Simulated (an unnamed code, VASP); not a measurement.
# Sn11Ge5Te16 (Sn0.7Ge0.3Te, rock-salt cubic): VASP beside the unnamed code, part 2 of 2

One calculation is typed for both programs; each brings its own data sets. How far apart do they land? The cell is invented: As first built, before any earlier steps moved the atoms or strained the cell (in the runner's words): 1x2x2 conventional cells of the SnTe type (32 atoms: 5 Ge, 11 Sn, 16 Te); Sn/Ge share their sites, the best of 600 random draws by like-pair counts in two shells; start lattice by linear mixing of the end members' cells; atoms moved at random by 0.02 A. It may not be a known or stable phase. Of the first pair: The structure shown is the start of the unnamed-code relaxation below; VASP solves that cell, so the two are compared at the walk's first step.

VASP 6.6.1 and the unnamed code.

So far: Set-up; the unnamed code: relaxation, LDA.

## (3) VASP: single point, LDA, start cell, pair 1

Level of this step: LDA; plane waves and PAW (Ge_d, Sn_d, Te); invented cell (VASP).

The same cell, functional (in two slightly different forms), mesh and smearing now go to VASP, with its own data sets.

Lines of VASP's logs that name or quote its potential files are left out.

Contents of INCAR:

```
SYSTEM = Sn11Ge5Te16
PREC = Accurate
ENCUT = 410
EDIFF = 1E-06
NELM = 120
ISMEAR = 1
SIGMA = 0.15
LREAL = Auto
ALGO = Normal
GGA = PW92
NBANDS = 188
LORBIT = 11
LWAVE = .FALSE.
LCHARG = .FALSE.
ISIF = 2
ISYM = 0
LASPH = .TRUE.
GGA_COMPAT = .FALSE.
EFERMI = MIDGAP
KPAR = 4
```

Contents of POSCAR:

```
Sn11Ge5Te16
1.0
    6.2148200000      0.0000000000      0.0000000000
    0.0000000000     12.4296400000      0.0000000000
    0.0000000000      0.0000000000     12.4296400000
Ge Sn Te
5 11 16
Direct
    0.9914365983      0.0009734795      0.9996025629
    0.9951535201      0.2511174901      0.7499171336
    0.5094918276      0.2464270888      0.4987111453
    0.5001592966      0.4993789040      0.2510531278
    0.0028641216      0.5007707383      0.5001110249
    0.9977762831      0.2502968710      0.2514393015
    0.5003845646      0.9966177621      0.2527185019
    0.4984054245      0.2514232110      0.9992002986
    0.0034916538      0.9994818836      0.5024119765
    0.5042141204      0.9989669854      0.7453071851
    0.0011263399      0.4984215150      0.0015929665
    0.0012228834      0.7494102806      0.2484786365
    0.4972790845      0.7523709456      0.0015607853
    0.9993209779      0.7505285752      0.7514940095
    0.4994191304      0.4971020882      0.7526766664
    0.4989846850      0.7490160616      0.5000466627
    0.4969411825      0.9982670455      0.0003700831
    0.4977457111      0.2506991353      0.2506589089
    0.0064040471      0.9995864723      0.2501681465
    0.9982911814      0.2519381092      0.0008125738
    0.5012856366      0.0030732990      0.5004891533
    0.5009316440      0.2479235119      0.7472219630
    0.9984038154      0.0001930868      0.7482678501
    0.9969878452      0.2512462147      0.4991214548
    0.4981801565      0.4994834927      0.9982670455
    0.5028464219      0.7523387644      0.2517128412
    0.0050363486      0.4968607297      0.2515036638
    0.9996427893      0.7522583116      0.9989991665
    0.5027176974      0.5029188295      0.5010523233
    0.5005615609      0.7498125449      0.7509308395
    0.9995623365      0.4982123376      0.7510917452
    0.0055512469      0.7507377527      0.5018407613
```

Contents of KPOINTS:

```
Points of the shifted mesh
16
Reciprocal
 0.1250000000  0.2500000000  0.2500000000 1
 0.1250000000  0.2500000000  0.7500000000 1
 0.1250000000  0.7500000000  0.2500000000 1
 0.1250000000  0.7500000000  0.7500000000 1
 0.3750000000  0.2500000000  0.2500000000 1
 0.3750000000  0.2500000000  0.7500000000 1
 0.3750000000  0.7500000000  0.2500000000 1
 0.3750000000  0.7500000000  0.7500000000 1
 0.6250000000  0.2500000000  0.2500000000 1
 0.6250000000  0.2500000000  0.7500000000 1
 0.6250000000  0.7500000000  0.2500000000 1
 0.6250000000  0.7500000000  0.7500000000 1
 0.8750000000  0.2500000000  0.2500000000 1
 0.8750000000  0.2500000000  0.7500000000 1
 0.8750000000  0.7500000000  0.2500000000 1
 0.8750000000  0.7500000000  0.7500000000 1
```

Potentials, in the order of the species: Ge_d, Sn_d and Te (LDA family, release 64).

On the command line:

```sh
> mpirun -np 4 vasp_std
```

Numbers of over 12 decimals in the logs are rounded to 6 here.

The program printed:

```text
[banner, memory and clock lines left out]
running    4 mpi-ranks, on    1 nodes
[...]
|                                                                             |
|               ----> ADVICE to this user running VASP <----                  |
|                                                                             |
|     You enforced a specific xc type in the INCAR file but a different       |
|     [... a line on the potential file left out ...]
|     I HOPE YOU KNOW WHAT YOU ARE DOING!                                     |
|                                                                             |

 LDA part: xc-table for (Slater(with rela. corr.)+PW92), standard interpolation
 POSCAR, INCAR and KPOINTS ok, starting setup
[...]
entering main loop
       N       E                     dE             d eps       ncg     rms          rms(c)
DAV:   1     0.402907597444E+04    0.40291E+04   -0.11290E+05  6964   0.216E+03
DAV:   2     0.757647434036E+03   -0.32714E+04   -0.31832E+04  6016   0.644E+02
DAV:   3    -0.412711057686E+02   -0.79892E+03   -0.75962E+03  6696   0.234E+02
DAV:   4    -0.137221518546E+03   -0.95950E+02   -0.91548E+02  7072   0.795E+01
[...]
DAV:  11    -0.141629024849E+03   -0.35479E-04   -0.40234E-04  8032   0.551E-02    0.800E-02
DAV:  12    -0.141629027306E+03   -0.24574E-05   -0.40373E-05  7440   0.209E-02    0.175E-02
DAV:  13    -0.141629027668E+03   -0.36239E-06   -0.37582E-06  5408   0.896E-03
   1 F= -.14162903E+03 E0= -.14164173E+03  d E =0.381008E-01
```

From OUTCAR (step 3):

```text
  Total       -9.4138357    -10.7401854    -10.5973932     -0.0417094     -0.0718858     -0.0464386
  in kB      -15.7083852    -17.9215969    -17.6833269     -0.0695983     -0.1199522     -0.0774898
  external PRESSURE =     -17.1044364 kB  Pullay stress =       0.0000000 kB

 POSITION                                       TOTAL-FORCE (eV/Angst)
 -----------------------------------------------------------------------------------
      6.16160      0.01210     12.42470        -0.017193     -0.037099      0.037647
      6.18470      3.12130      9.32120        -0.024645      0.013577     -0.029423
      3.16640      3.06300      6.19880         0.046436      0.041513      0.022471
      3.10840      6.20710      3.12050        -0.040403     -0.118032      0.117204
      0.01780      6.22440      6.21620        -0.005244     -0.095145     -0.000502
      6.20100      3.11110      3.12530        -0.001006     -0.037987      0.013353
      3.10980     12.38760      3.14120         0.044356      0.157568     -0.185565
      3.09750      3.12510     12.41970        -0.004093     -0.114703     -0.009097
      0.02170     12.42320      6.24480        -0.022676      0.080310     -0.086473
      3.13360     12.41680      9.26390        -0.067565      0.020935      0.256287
      0.00700      6.19520      0.01980        -0.039886      0.067380     -0.003558
      0.00760      9.31490      3.08850        -0.004007     -0.045048      0.068028
      3.09050      9.35170      0.01940         0.007663     -0.019571     -0.034804
      6.21060      9.32880      9.34080        -0.000542     -0.036189     -0.047111
[...]
-----------------------------------------------------------------------------------
    total drift:                                0.012437     -0.030584      0.010216

  FREE ENERGIE OF THE ION-ELECTRON SYSTEM (eV)
  ---------------------------------------------------
  free  energy   TOTEN  =      -141.6290276684 eV

  energy  without entropy=     -141.6671284549  energy(sigma->0) =     -141.64172793

[... 3 further parts left out ...]
[key lines of the parts left out:]
E-fermi :   6.8467
```

Methfessel-Paxton smearing is not meant for a cell with a gap.

## (4) Differences

Known differences besides the potentials themselves: the data sets hold 480 valence electrons in the unnamed code (on its default PAW (the set named soft_2) files) and 320 in VASP; the cutoff is 420 eV in the unnamed code and 410 eV in VASP (PREC = Accurate, projectors in real space); VASP's log shows a relativistic correction to its local exchange, the unnamed code's none. Total energies have different zeros and are not compared.

Forces on 7 of the 32 atoms, those with the largest forces and the largest differences (eV/Å; atoms numbered as in POSCAR):

```
atom         unnamed x, y, z            VASP x, y, z
Te18     0.043, 0.376, 0.303     0.046, 0.375, 0.300
Te20   0.004, -0.422, -0.408   0.008, -0.438, -0.417
Te23     0.058, 0.357, 0.443     0.064, 0.359, 0.457
Te24    -0.054, 0.342, 0.426    -0.043, 0.343, 0.433
Te25     0.053, 0.033, 0.467     0.059, 0.042, 0.482
Te29  -0.005, -0.384, -0.424  -0.006, -0.395, -0.429
Te31   0.008, -0.300, -0.366   0.008, -0.289, -0.374
```

The forces differ by 5.7 meV/Å r.m.s., which is 3.1 % of the r.m.s. force of 0.185 eV/Å (both taken over all components).

## (5) the unnamed code: relaxation, LDA

This run makes the geometry at which the two programs are then compared. The cell compared in this pair holds 933.20 Å³, against 960.16 Å³ for the pair before.

The structure compared here is the end of the unnamed-code relaxation.

This is the run of step 2 again, met here at its other cell.

## (6) VASP: single point, LDA, relaxed cell, pair 2

The same cell, functional (in two slightly different forms), mesh and smearing now go to VASP, with its own data sets.

INCAR, as its differences from that of step 3:

```diff
@@ -2,3 +2,3 @@
 PREC = Accurate
-ENCUT = 410
+ENCUT = 500
 EDIFF = 1E-06
```

Contents of POSCAR:

```
Sn11Ge5Te16
1.0
    6.1798410000      0.0384450000     -0.0315110000
    0.0768890000     12.2949550000     -0.0237960000
   -0.0630210000     -0.0237960000     12.2829480000
Ge Sn Te
5 11 16
Direct
    0.9733400000      0.9949500000      0.0044000000
    0.9731500000      0.2437500000      0.7538700000
    0.4733200000      0.2472100000      0.5055200000
    0.4766200000      0.4924300000      0.2572300000
    0.9762000000      0.4914400000      0.5046600000
    0.9923800000      0.2493700000      0.2546600000
    0.4930500000      0.9956800000      0.2508600000
    0.4927400000      0.2489600000      0.0034700000
    0.9912900000      0.9970200000      0.5042800000
    0.4930000000      0.9996500000      0.7515400000
    0.9942800000      0.4949400000      0.0044600000
    0.9997300000      0.7472000000      0.2511300000
    0.4958000000      0.7490500000      0.0012600000
    0.9959100000      0.7450200000      0.7506300000
    0.4934100000      0.4971300000      0.7526800000
    0.4974200000      0.7436900000      0.4998000000
    0.5189800000      0.0037400000      0.9982300000
    0.5081900000      0.2604700000      0.2541100000
    0.0075800000      0.0036800000      0.2401100000
    0.0075300000      0.2479500000      0.9900100000
    0.5064000000      0.0122200000      0.4976600000
    0.5184300000      0.2529200000      0.7404100000
    0.0070000000      0.0111700000      0.7535100000
    0.0186600000      0.2597600000      0.5045500000
    0.5102500000      0.5029500000      0.0037600000
    0.5132000000      0.7477100000      0.2476500000
    0.0231500000      0.5020200000      0.2544400000
    0.0088300000      0.7618200000      0.9974100000
    0.5215100000      0.4958200000      0.4912400000
    0.5103400000      0.7531500000      0.7470300000
    0.0085500000      0.4967400000      0.7402900000
    0.0115500000      0.7482800000      0.4979800000
```

KPOINTS is that of step 3.

On the command line:

```sh
> mpirun -np 4 vasp_std
```

The program printed:

```text
[banner, memory and clock lines left out]
running    4 mpi-ranks, on    1 nodes
[...]
[... a notice as in an earlier step ...]

 LDA part: xc-table for (Slater(with rela. corr.)+PW92), standard interpolation
 POSCAR, INCAR and KPOINTS ok, starting setup
[...]
entering main loop
       N       E                     dE             d eps       ncg     rms          rms(c)
DAV:   1     0.438788785617E+04    0.43879E+04   -0.12476E+05  7260   0.247E+03
DAV:   2     0.892562830544E+03   -0.34953E+04   -0.33872E+04  6016   0.756E+02
DAV:   3    -0.183835658002E+02   -0.91095E+03   -0.86546E+03  6624   0.259E+02
DAV:   4    -0.136446324591E+03   -0.11806E+03   -0.11281E+03  7120   0.902E+01
[...]
DAV:  11    -0.142397995438E+03   -0.24095E-04   -0.18061E-04  7960   0.505E-02    0.548E-02
DAV:  12    -0.142397998574E+03   -0.31360E-05   -0.22614E-05  7928   0.199E-02    0.218E-02
DAV:  13    -0.142397998352E+03    0.22286E-06   -0.29322E-06  4744   0.876E-03
   1 F= -.14239800E+03 E0= -.14240631E+03  d E =0.249295E-01
```

Hardware: 4 MPI ranks of Intel Xeon 6975P-C (Granite Rapids), shared host.

OUTCAR, selected parts (step 6):

```text
  Total        0.6201952      0.2000572      0.2587293     -0.0195041      0.0228331     -0.0153669
  in kB        1.0647851      0.3434691      0.4442007     -0.0334857      0.0392011     -0.0263827
  external PRESSURE =       0.6174850 kB  Pullay stress =       0.0000000 kB

 POSITION                                       TOTAL-FORCE (eV/Angst)
 -----------------------------------------------------------------------------------
      6.09131     12.27018     -0.00030         0.016089      0.006154     -0.003362
      5.98514      3.01637      9.22328         0.012944      0.004882     -0.006974
      2.91219      3.04560      6.18848         0.017151      0.005607      0.004817
      2.96709      6.06661      3.13281         0.016719      0.002526      0.002983
      6.03874      6.06775      6.15626         0.018809     -0.001572     -0.002984
      6.13588      3.09809      3.09077         0.005215      0.002586     -0.005221
      3.10772     12.25483      3.04207         0.000811      0.005945     -0.000318
      3.06398      3.07981      0.02117         0.003084      0.000134     -0.007370
      6.17089     12.28443      6.13908         0.000941      0.003455     -0.005476
      3.07616     12.29172      9.19180         0.006218      0.002429      0.000802
      6.18227      6.12338      0.01167        -0.001147      0.001612     -0.007800
      6.21980      9.21925      3.03533         0.007039      0.002171     -0.002020
      3.12148      9.22857     -0.01797         0.002483      0.004655      0.001248
      6.16454      9.18041      9.17084         0.001130      0.003350     -0.003413
[...]
-----------------------------------------------------------------------------------
    total drift:                                0.043437     -0.006751      0.030707

  FREE ENERGIE OF THE ION-ELECTRON SYSTEM (eV)
  ---------------------------------------------------
  free  energy   TOTEN  =      -142.3979983516 eV

  energy  without entropy=     -142.4229278613  energy(sigma->0) =     -142.40630819

[... 1 part as in an earlier step ...]

[... 2 further parts left out ...]
[key lines of the parts left out:]
E-fermi :   7.2661
```

The run ends at a pressure of 0.06 GPa, with forces up to 0.022 eV/Å.

## (7) Comparison

What differs besides the data sets and the points named for the pairs above, as far as they apply: the data sets hold 480 valence electrons in the unnamed code (on its default PAW (the set named soft_2) files) and 320 in VASP; the cutoff is 420 eV in the unnamed code and 500 eV in VASP (PREC = Accurate, projectors in real space); the unnamed code's pressure holds a Pulay correction, VASP's none. Total energies have different zeros and are not compared.

Both answers:

```
              quantity  unnamed  VASP  difference
        pressure (GPa)    0.01   0.06       -0.05
gap on the k mesh (eV)   0.610  0.600      +0.010
```

The largest component of a force difference here is 20 meV/Å. A gap on the mesh is an upper bound, since the band edges may lie between its points.

## (8) Summary of results

| Quantity | Value |
| --- | --- |
| r.m.s. force difference (single point, LDA, start cell, pair 1) | 5.7 meV/Å |
| difference in gap on the k mesh (single point, LDA, relaxed cell, pair 2) | 0.010 eV |
| r.m.s. force difference (single point, LDA, relaxed cell, pair 2) | 6.9 meV/Å |

In words: The r.m.s. force difference is 6.9 meV/Å (single point, LDA, relaxed cell, pair 2), within the 12 meV/Å picked in this series as the mark of a large difference. The data sets hold unlike numbers of valence electrons (480 in the unnamed code and 320 in VASP), so part of the differences may come from the potentials. Such differences can come from data sets, numerical settings and the points named under the comparisons, not from the functional's error against experiment.

[Lines on the potential files, build, host, timing and source positions are cut from VASP's logs without a mark.]

[Logs are printed without paths, hosts, clocks, repeated set-up lines and the standing remarks that a program may print on its own settings, such as how far it seeks lower states.]

[Hosts, paths, dates, database ids (printed as entryN), source tags and the programs' standing remarks are cut or masked in the printed files.]

[VASP runs that did not converge can be left out without a line of their own.]
